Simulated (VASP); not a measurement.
# Hf5Sc (P-62m) in VASP: single point with PBEsol

Aim: the single point of Hf5Sc with PBEsol.

Program: VASP 6.6.1. These are calculated values, not measurements. Logs are shortened: lines on timing, memory, paths and dates and some standing lists are left out, and cuts for length are marked.

**1. The cell of the first run**

It takes space group P-62m (No. 189, hexagonal). The conventional cell has a = 5.494 Å, b = 5.494 Å, c = 4.985 Å, α = 90.00°, β = 90.00°, γ = 120.00°. Within 4.1 Å of Hf (site symmetry m2m) lie 10 Hf at 3.08 to 3.23 Å and 2 Sc at 3.11 Å. Within 4.1 Å of Hf (site symmetry -6) lie 9 Hf at 3.08 to 3.17 Å and 3 Sc at 3.17 Å. Sc (site symmetry -62m) has 12 Hf at 3.11 to 3.17 Å within 4.1 Å.

**2. Single point, PBEsol**

Contents of INCAR:

```
  PREC = Accurate
  ENCUT = 520
  EDIFF = 1E-6
  ISMEAR = 0
  SIGMA = 0.1
  LREAL = False
  LASPH = True
  NELM = 100
  ALGO = Fast
  ISIF = 2
  LWAVE = False
  LCHARG = False
  GGA = PS
  NBANDS = 40
```

Contents of KPOINTS:

```
regular mesh
0
Gamma
  9 9 8
```

Contents of POSCAR:

```
Hf5Sc
1.0
    5.4936981804      0.0000000000      0.0000000000
   -2.7468490902      4.7576821849      0.0000000000
    0.0000000000      0.0000000000      4.9852024599
Hf Sc
5 1
Direct
    0.6608000907      0.0000000000      0.0000000000
    0.0000000000      0.6608000907      0.0000000000
    0.3391999093      0.3391999093      0.0000000000
    0.3333333333      0.6666666667      0.5000000000
    0.6666666667      0.3333333333      0.5000000000
    0.0000000000      0.0000000000      0.5000000000
```

Potentials or basis: VASP PAW PBE potentials, release 64 (Hf_pv, Sc_sv).

Launch:

```
$ cat potpaw_PBE.64/Hf_pv/POTCAR potpaw_PBE.64/Sc_sv/POTCAR > POTCAR
$ mpirun -np 1 vasp_std > vasp.out
```

OUTCAR:

```text
PREC = Accurate
   ENCUT = 520
   EDIFF = 1E-6
   ISMEAR = 0
   LREAL = False
   LASPH = True
   NELM = 100
   ISIF = 2
   GGA = PS

 ion  position               nearest neighbor table
   1  0.661  0.000  0.000-   5 3.08   5 3.08   4 3.08   4 3.08   6 3.11   6 3.11   2 3.14   3 3.14
                             3 3.14   2 3.14   2 3.23   3 3.23
   2  0.000  0.661  0.000-   4 3.08   4 3.08   5 3.08   5 3.08   6 3.11   6 3.11   1 3.14   1 3.14
                             3 3.14   3 3.14   3 3.23   1 3.23
   3  0.339  0.339  0.000-   4 3.08   4 3.08   5 3.08   5 3.08   6 3.11   6 3.11   1 3.14   1 3.14
                             2 3.14   2 3.14   2 3.23   1 3.23
   4  0.333  0.667  0.500-   2 3.08   2 3.08   1 3.08   1 3.08   3 3.08   3 3.08   5 3.17   6 3.17
                             5 3.17   6 3.17   6 3.17   5 3.17
   5  0.667  0.333  0.500-   1 3.08   1 3.08   2 3.08   2 3.08   3 3.08   3 3.08   4 3.17   4 3.17
                             6 3.17   6 3.17   6 3.17   4 3.17
   6  0.000  0.000  0.500-   2 3.11   3 3.11   2 3.11   3 3.11   1 3.11   1 3.11   5 3.17   4 3.17
                             4 3.17   5 3.17   5 3.17   4 3.17

  LATTYP: Found a hexagonal cell.
 ALAT       =     5.4936981804
 C/A-ratio  =     0.9074401789

  Lattice vectors:

 A1 = (   5.4936981804,   0.0000000000,   0.0000000000)
 A2 = (  -2.7468490902,   4.7576821849,   0.0000000000)
 A3 = (   0.0000000000,   0.0000000000,   4.9852024599)

Analysis of symmetry for initial positions (statically):
=====================================================================
 Subroutine PRICEL returns:
 Original cell was already a primitive cell.

 Routine SETGRP: Setting up the symmetry group for a
 hexagonal supercell.

 Subroutine GETGRP returns: Found 12 space group operations
 (whereof 12 operations were pure point group operations)
 out of a pool of 24 trial point group operations.

The static configuration has the point symmetry D_3h.

Analysis of symmetry for dynamics (positions and initial velocities):
=====================================================================
 Subroutine PRICEL returns:
 Original cell was already a primitive cell.

 Routine SETGRP: Setting up the symmetry group for a
 hexagonal supercell.

 Subroutine GETGRP returns: Found 12 space group operations
 (whereof 12 operations were pure point group operations)
 out of a pool of 24 trial point group operations.

The dynamic configuration has the point symmetry D_3h.

 Subroutine INISYM returns: Found 12 space group operations
 (whereof 12 operations are pure point group operations),
 and found     1 'primitive' translations

----------------------------------------------------------------------------------------

                                     Primitive cell

  volume of cell :     130.2996

  direct lattice vectors                    reciprocal lattice vectors
     5.493698180  0.000000000  0.000000000     0.182026745  0.105093190  0.000000000
    -2.746849090  4.757682185  0.000000000     0.000000000  0.210186381  0.000000000
     0.000000000  0.000000000  4.985202460     0.000000000  0.000000000  0.200593659

  length of vectors
     5.493698180  5.493698180  4.985202460     0.210186381  0.210186381  0.200593659

  position of ions in fractional coordinates (direct lattice)
     0.660800091  0.000000000  0.000000000
     0.000000000  0.660800091  0.000000000
     0.339199909  0.339199909  0.000000000
     0.333333333  0.666666667  0.500000000
     0.666666667  0.333333333  0.500000000
     0.000000000  0.000000000  0.500000000

  ion indices of the primitive-cell ions
   primitive index   ion index
                 1           1
                 2           2
                 3           3
                 4           4
                 5           5
                 6           6

----------------------------------------------------------------------------------------

 KPOINTS: regular mesh

Automatic generation of k-mesh.
 Grid dimensions read from file:
 generate k-points for:    9    9    8

 Generating k-lattice:

  Cartesian coordinates                     Fractional coordinates (reciprocal lattice)
     0.020225194  0.011677021  0.000000000     0.111111111  0.000000000  0.000000000
     0.000000000  0.023354042  0.000000000     0.000000000  0.111111111  0.000000000
     0.000000000  0.000000000  0.025074207     0.000000000  0.000000000  0.125000000

  Length of vectors
     0.023354042  0.023354042  0.025074207

  Shift w.r.t. Gamma in fractional coordinates (k-lattice)
     0.000000000  0.000000000  0.000000000

 Subroutine IBZKPT returns following result:
 ===========================================

 Found     60 irreducible k-points:

 Following reciprocal coordinates:
            Coordinates               Weight
  0.000000  0.000000  0.000000      1.000000
  0.111111  0.000000  0.000000      6.000000
  0.222222 -0.000000  0.000000      6.000000
  0.333333  0.000000  0.000000      6.000000
  0.444444 -0.000000  0.000000      6.000000
  0.111111  0.111111  0.000000      6.000000
[... 16 lines left out ...]
  0.333333  0.222222  0.125000     24.000000
  0.333333  0.333333  0.125000      4.000000
 [... further k-points ...]
   k-points           NKPTS =     60   k-points in BZ     NKDIM =     60   number of bands    NBANDS=     40
   number of dos      NEDOS =    301   number of ions     NIONS =      6
   total plane-waves  NPLWV =  70560
   dimension x,y,z NGX =    42 NGY =   42 NGZ =   40
   dimension x,y,z NGXF=    84 NGYF=   84 NGZF=   80
   ions per type =               5   1
   NGX,Y,Z   is equivalent  to a cutoff of  12.71, 12.71, 13.34 a.u.
   NGXF,Y,Z  is equivalent  to a cutoff of  25.42, 25.42, 26.68 a.u.
 SYSTEM =  unknown system
   PREC   = accura    normal or accurate (medium, high low for compatibility)
   ISTART =      0    job   : 0-new  1-cont  2-samecut
   ICHARG =      2    charge: 1-file 2-atom 10-const
   ISPIN  =      1    spin polarized calculation?
   LNONCOLLINEAR =      F non collinear calculations
   LSORBIT =      F    spin-orbit coupling
   LASPH  =      T    aspherical Exc in radial PAW
   ENCUT  =  520.0 eV  38.22 Ry    6.18 a.u.  10.21 10.21  9.27*2*pi/ulx,y,z
   NELM   =    100;   NELMIN=  2; NELMDL= -5     # of ELM steps
   EDIFF  = 0.1E-05   stopping-criterion for ELM
   LREAL  =      F    real-space projection
   EDIFFG = 0.1E-04   stopping-criterion for IOM
   NSW    =      0    number of steps for IOM
   IBRION =     -1    ionic relax: 0-MD 1-quasi-New 2-CG
   NFREE  =      0    steps in history (QN), initial steepest desc. (CG)
   ISIF   =      2    stress and relaxation
   ISYM   =      2    0-nonsym 1-usesym 2-fastsym
   POTIM  = 0.5000    time-step for ionic-motion
   TEBEG  =    0.0;   TEEND  =   0.0 temperature during run
   PSTRESS=    0.0 pullay stress
   NELECT =      61.0000    total number of electrons
   NUPDOWN=      -1.0000    fix difference up-down
   EMIN   =  10.00;   EMAX   =-10.00  energy-range for DOS
   EFERMI =   0.00;   METHOD = LEGACY
   ISMEAR =     0;   SIGMA  =   0.10  broadening in eV -4-tet -1-fermi 0-gaus
   EFERMI_NEDOS =   21; number of points for ismear=-14 and -15
   IALGO  =     68    algorithm
   IMIX   =      4    mixing-type and parameters
     AMIX     =   0.40;   BMIX     =  1.00
     AMIX_MAG =   1.60;   BMIX_MAG =  1.00
  volume/ion in A,a.u.               =      21.72       146.55
  Fermi-wavevector in a.u.,A,eV,Ry     =   1.271170  2.402164 21.985303  1.615874
  Thomas-Fermi vector in A             =   2.404118
   LORBIT       =      0    0 simple, 1 ext, 2 COOP (PROOUT), +10 PAW based schemes
   GGA     = PS    functional components
   LHFCALC =     F    Hartree Fock is set to
   AEXX    =    0.0000 exact exchange contribution
   IVDW    =     0    specifies the selected vdW correction
   LEPSILON=     F    determine dielectric tensor
   LRPA    =     F    only Hartree local field effects (RPA)
 non-spin polarized calculation
 RMM-DIIS sequential band-by-band and
 Gauss-broadening in eV      SIGMA  =   0.10
  energy-cutoff  :      520.00
  volume of cell :      130.30
 maximum number of plane-waves:      3540
 NGX is ok and might be reduce to    42
   NGX = 21   NGY = 21   NGZ = 19

 number of electron      60.9999997 magnetization

 Free energy of the ion-electron system (eV)
  ---------------------------------------------------
  ext. energy  EPLUGINS =         0.00000000
  ---------------------------------------------------
  free energy    TOTEN  =       -59.20280491 eV

  energy without entropy =      -59.18547737  energy(sigma->0) =      -59.19414114

 E-fermi :   4.7567     XC(G=0): -11.3645

 val. band max:        4.7525179666   @ k =   0.3333   0.0000   0.0000
 cond. band min:       4.7578017629   @ k =   0.2222  -0.0000   0.5000
 fundamental gap:      0.0052837963
 Fermi energy:         4.7566750378

 k-point     1 :       0.0000    0.0000    0.0000
  band No.  band energies     occupation
      1     -44.0589      2.00000
      2     -26.0565      2.00000
      3     -25.7882      2.00000
      4     -25.7882      2.00000
      5     -25.7331      2.00000
      6     -25.6426      2.00000
[... 32 lines left out ...]
     39       6.9815      0.00000
     40       7.0407      0.00000

 k-point     2 :       0.1111    0.0000    0.0000
  band No.  band energies     occupation
      1     -44.0589      2.00000
      2     -26.0475      2.00000
      3     -25.8073      2.00000
      4     -25.7978      2.00000
      5     -25.7170      2.00000
      6     -25.6351      2.00000
[... 32 lines left out ...]
     39       6.8912      0.00000
     40       6.9557      0.00000

 k-point     3 :       0.2222   -0.0000    0.0000
  band No.  band energies     occupation
      1     -44.0590      2.00000
      2     -26.0216      2.00000
      3     -25.8437      2.00000
      4     -25.7964      2.00000
      5     -25.6964      2.00000
      6     -25.6882      2.00000
[... 853 lines left out ...]
  band No.  band energies     occupation
      1     -44.0591      2.00000
      2     -25.9217      2.00000
      3     -25.8919      2.00000
      4     -25.8010      2.00000
      5     -25.7443      2.00000
      6     -25.7034      2.00000
[... 32 lines left out ...]
     39       6.3484      0.00000
     40       6.4444      0.00000

 k-point    24 :       0.3333    0.3333    0.1250
  band No.  band energies     occupation
      1     -44.0591      2.00000
      2     -25.8977      2.00000
      3     -25.8977      2.00000
      4     -25.7918      2.00000
      5     -25.7271      2.00000
      6     -25.7271      2.00000
[... 32 lines left out ...]
     39       6.3035      0.00000
     40       6.3195      0.00000

 [... further k-points ...]
[... 5 lines left out ...]
  --------------------------------------------------------------------------------------
  -------------------------------------------------------------------------------------
  Total       -0.2205130     -0.2205130     -0.2722424      0.0000000     -0.0000000      0.0000000
  in kB       -2.7114508     -2.7114508     -3.3475211      0.0000000     -0.0000000      0.0000000
  external PRESSURE =      -2.9234742 kB  Pullay stress =       0.0000000 kB

 VOLUME and BASIS-vectors are now :
 -----------------------------------------------------------------------------
  energy-cutoff  :      520.00
  volume of cell :      130.30
      direct lattice vectors                 reciprocal lattice vectors
     5.493698180  0.000000000  0.000000000     0.182026745  0.105093190  0.000000000
    -2.746849090  4.757682185  0.000000000     0.000000000  0.210186381  0.000000000
     0.000000000  0.000000000  4.985202460     0.000000000  0.000000000  0.200593659

 POSITION                                       TOTAL-FORCE (eV/Angst)
 -----------------------------------------------------------------------------------
      3.63024      0.00000      0.00000        -0.010362      0.000000     -0.000000
     -1.81512      3.14388      0.00000         0.005181     -0.008974     -0.000000
      0.93173      1.61381      0.00000         0.005181      0.008974      0.000000
     -0.00000      3.17179      2.49260        -0.000000      0.000000     -0.000000
      2.74685      1.58589      2.49260        -0.000000      0.000000     -0.000000
      0.00000      0.00000      2.49260        -0.000000      0.000000     -0.000000
 -----------------------------------------------------------------------------------
    total drift:                               -0.000000     -0.000000      0.000000

  FREE ENERGIE OF THE ION-ELECTRON SYSTEM (eV)
  ---------------------------------------------------
  free  energy   TOTEN  =       -59.2028049092 eV

  energy  without entropy=      -59.1854773702  energy(sigma->0) =      -59.19414114
```

Wall time 18 min (1 thread of AMD EPYC 7R13, shared host); peak memory 0.39 GiB.

Results:

* Free energy: -59.2028 eV
* Pressure: -0.3 GPa
* Largest force: 0.010 eV/Å

Forces on the atoms (eV/Å):
```
Hf  -0.010  0.000  0.000
Hf   0.005 -0.009  0.000
Hf   0.005  0.009  0.000
Hf   0.000  0.000  0.000
Hf   0.000  0.000  0.000
Sc   0.000  0.000  0.000
```

Caveat: the PAW data sets were made with another functional, which shifts forces and pressure a little; spin-orbit coupling is left out, which moves the levels of the heavy elements.
